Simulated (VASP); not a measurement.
Set up this calculation in VASP 6.6.1, as the native input.

* Task: single point
* Functional: PBEsol
* Potentials or basis: VASP PAW PBE potentials, release 64 (Y_sv, B)
* Cutoff: 520 eV
* k mesh: 12 × 12 × 12
* Occupations: gaussian, width 0.1 eV
* Spin: no spin polarisation
* Dipole correction: no
* Further INCAR settings: ALGO = Normal; EDIFF = 1e-06; NBANDS = 24

The structure of YB6 lies in POSCAR:

```
YB6
1.0
    4.0755424875      0.0000000000      0.0000000000
    0.0000000000      4.0755424875      0.0000000000
    0.0000000000      0.0000000000      4.0755424875
Y B
1 6
Direct
    0.0000000000      0.0000000000      0.0000000000
    0.1988020148      0.5000000000      0.5000000000
    0.5000000000      0.1988020148      0.5000000000
    0.8011979852      0.5000000000      0.5000000000
    0.5000000000      0.8011979852      0.5000000000
    0.5000000000      0.5000000000      0.1988020148
    0.5000000000      0.5000000000      0.8011979852
```

The input as run:

INCAR

```
SYSTEM = YB6
PREC = Accurate
ENCUT = 520
EDIFF = 1E-6
ISMEAR = 0
SIGMA = 0.1
LREAL = .False.
LASPH = .True.
NELM = 80
ALGO = Normal
ISIF = 2
LWAVE = .False.
LCHARG = .False.
GGA = PS
NBANDS = 24
```

KPOINTS

```
Automatic mesh
0
Gamma
  12 12 12
  0 0 0
```

Potentials or basis: VASP PAW PBE potentials, release 64 (Y_sv, B).

Run with:

```console
$ cat potpaw_PBE.64/Y_sv/POTCAR potpaw_PBE.64/B/POTCAR > POTCAR
$ mpirun -np 1 vasp_std > vasp.out
```

It gave:

The pressure is 0.2 GPa. The largest force is 0.032 eV/Å and the band gap on the k mesh is none (metal or under the smearing width).

Caveat: the PAW data sets were made with another functional, which shifts forces and pressure a little.

Wall time 60 s on 1 thread of Intel(R) Xeon(R) 6975P-C (Granite Rapids), with other jobs on the host, peak memory 0.26 GiB.
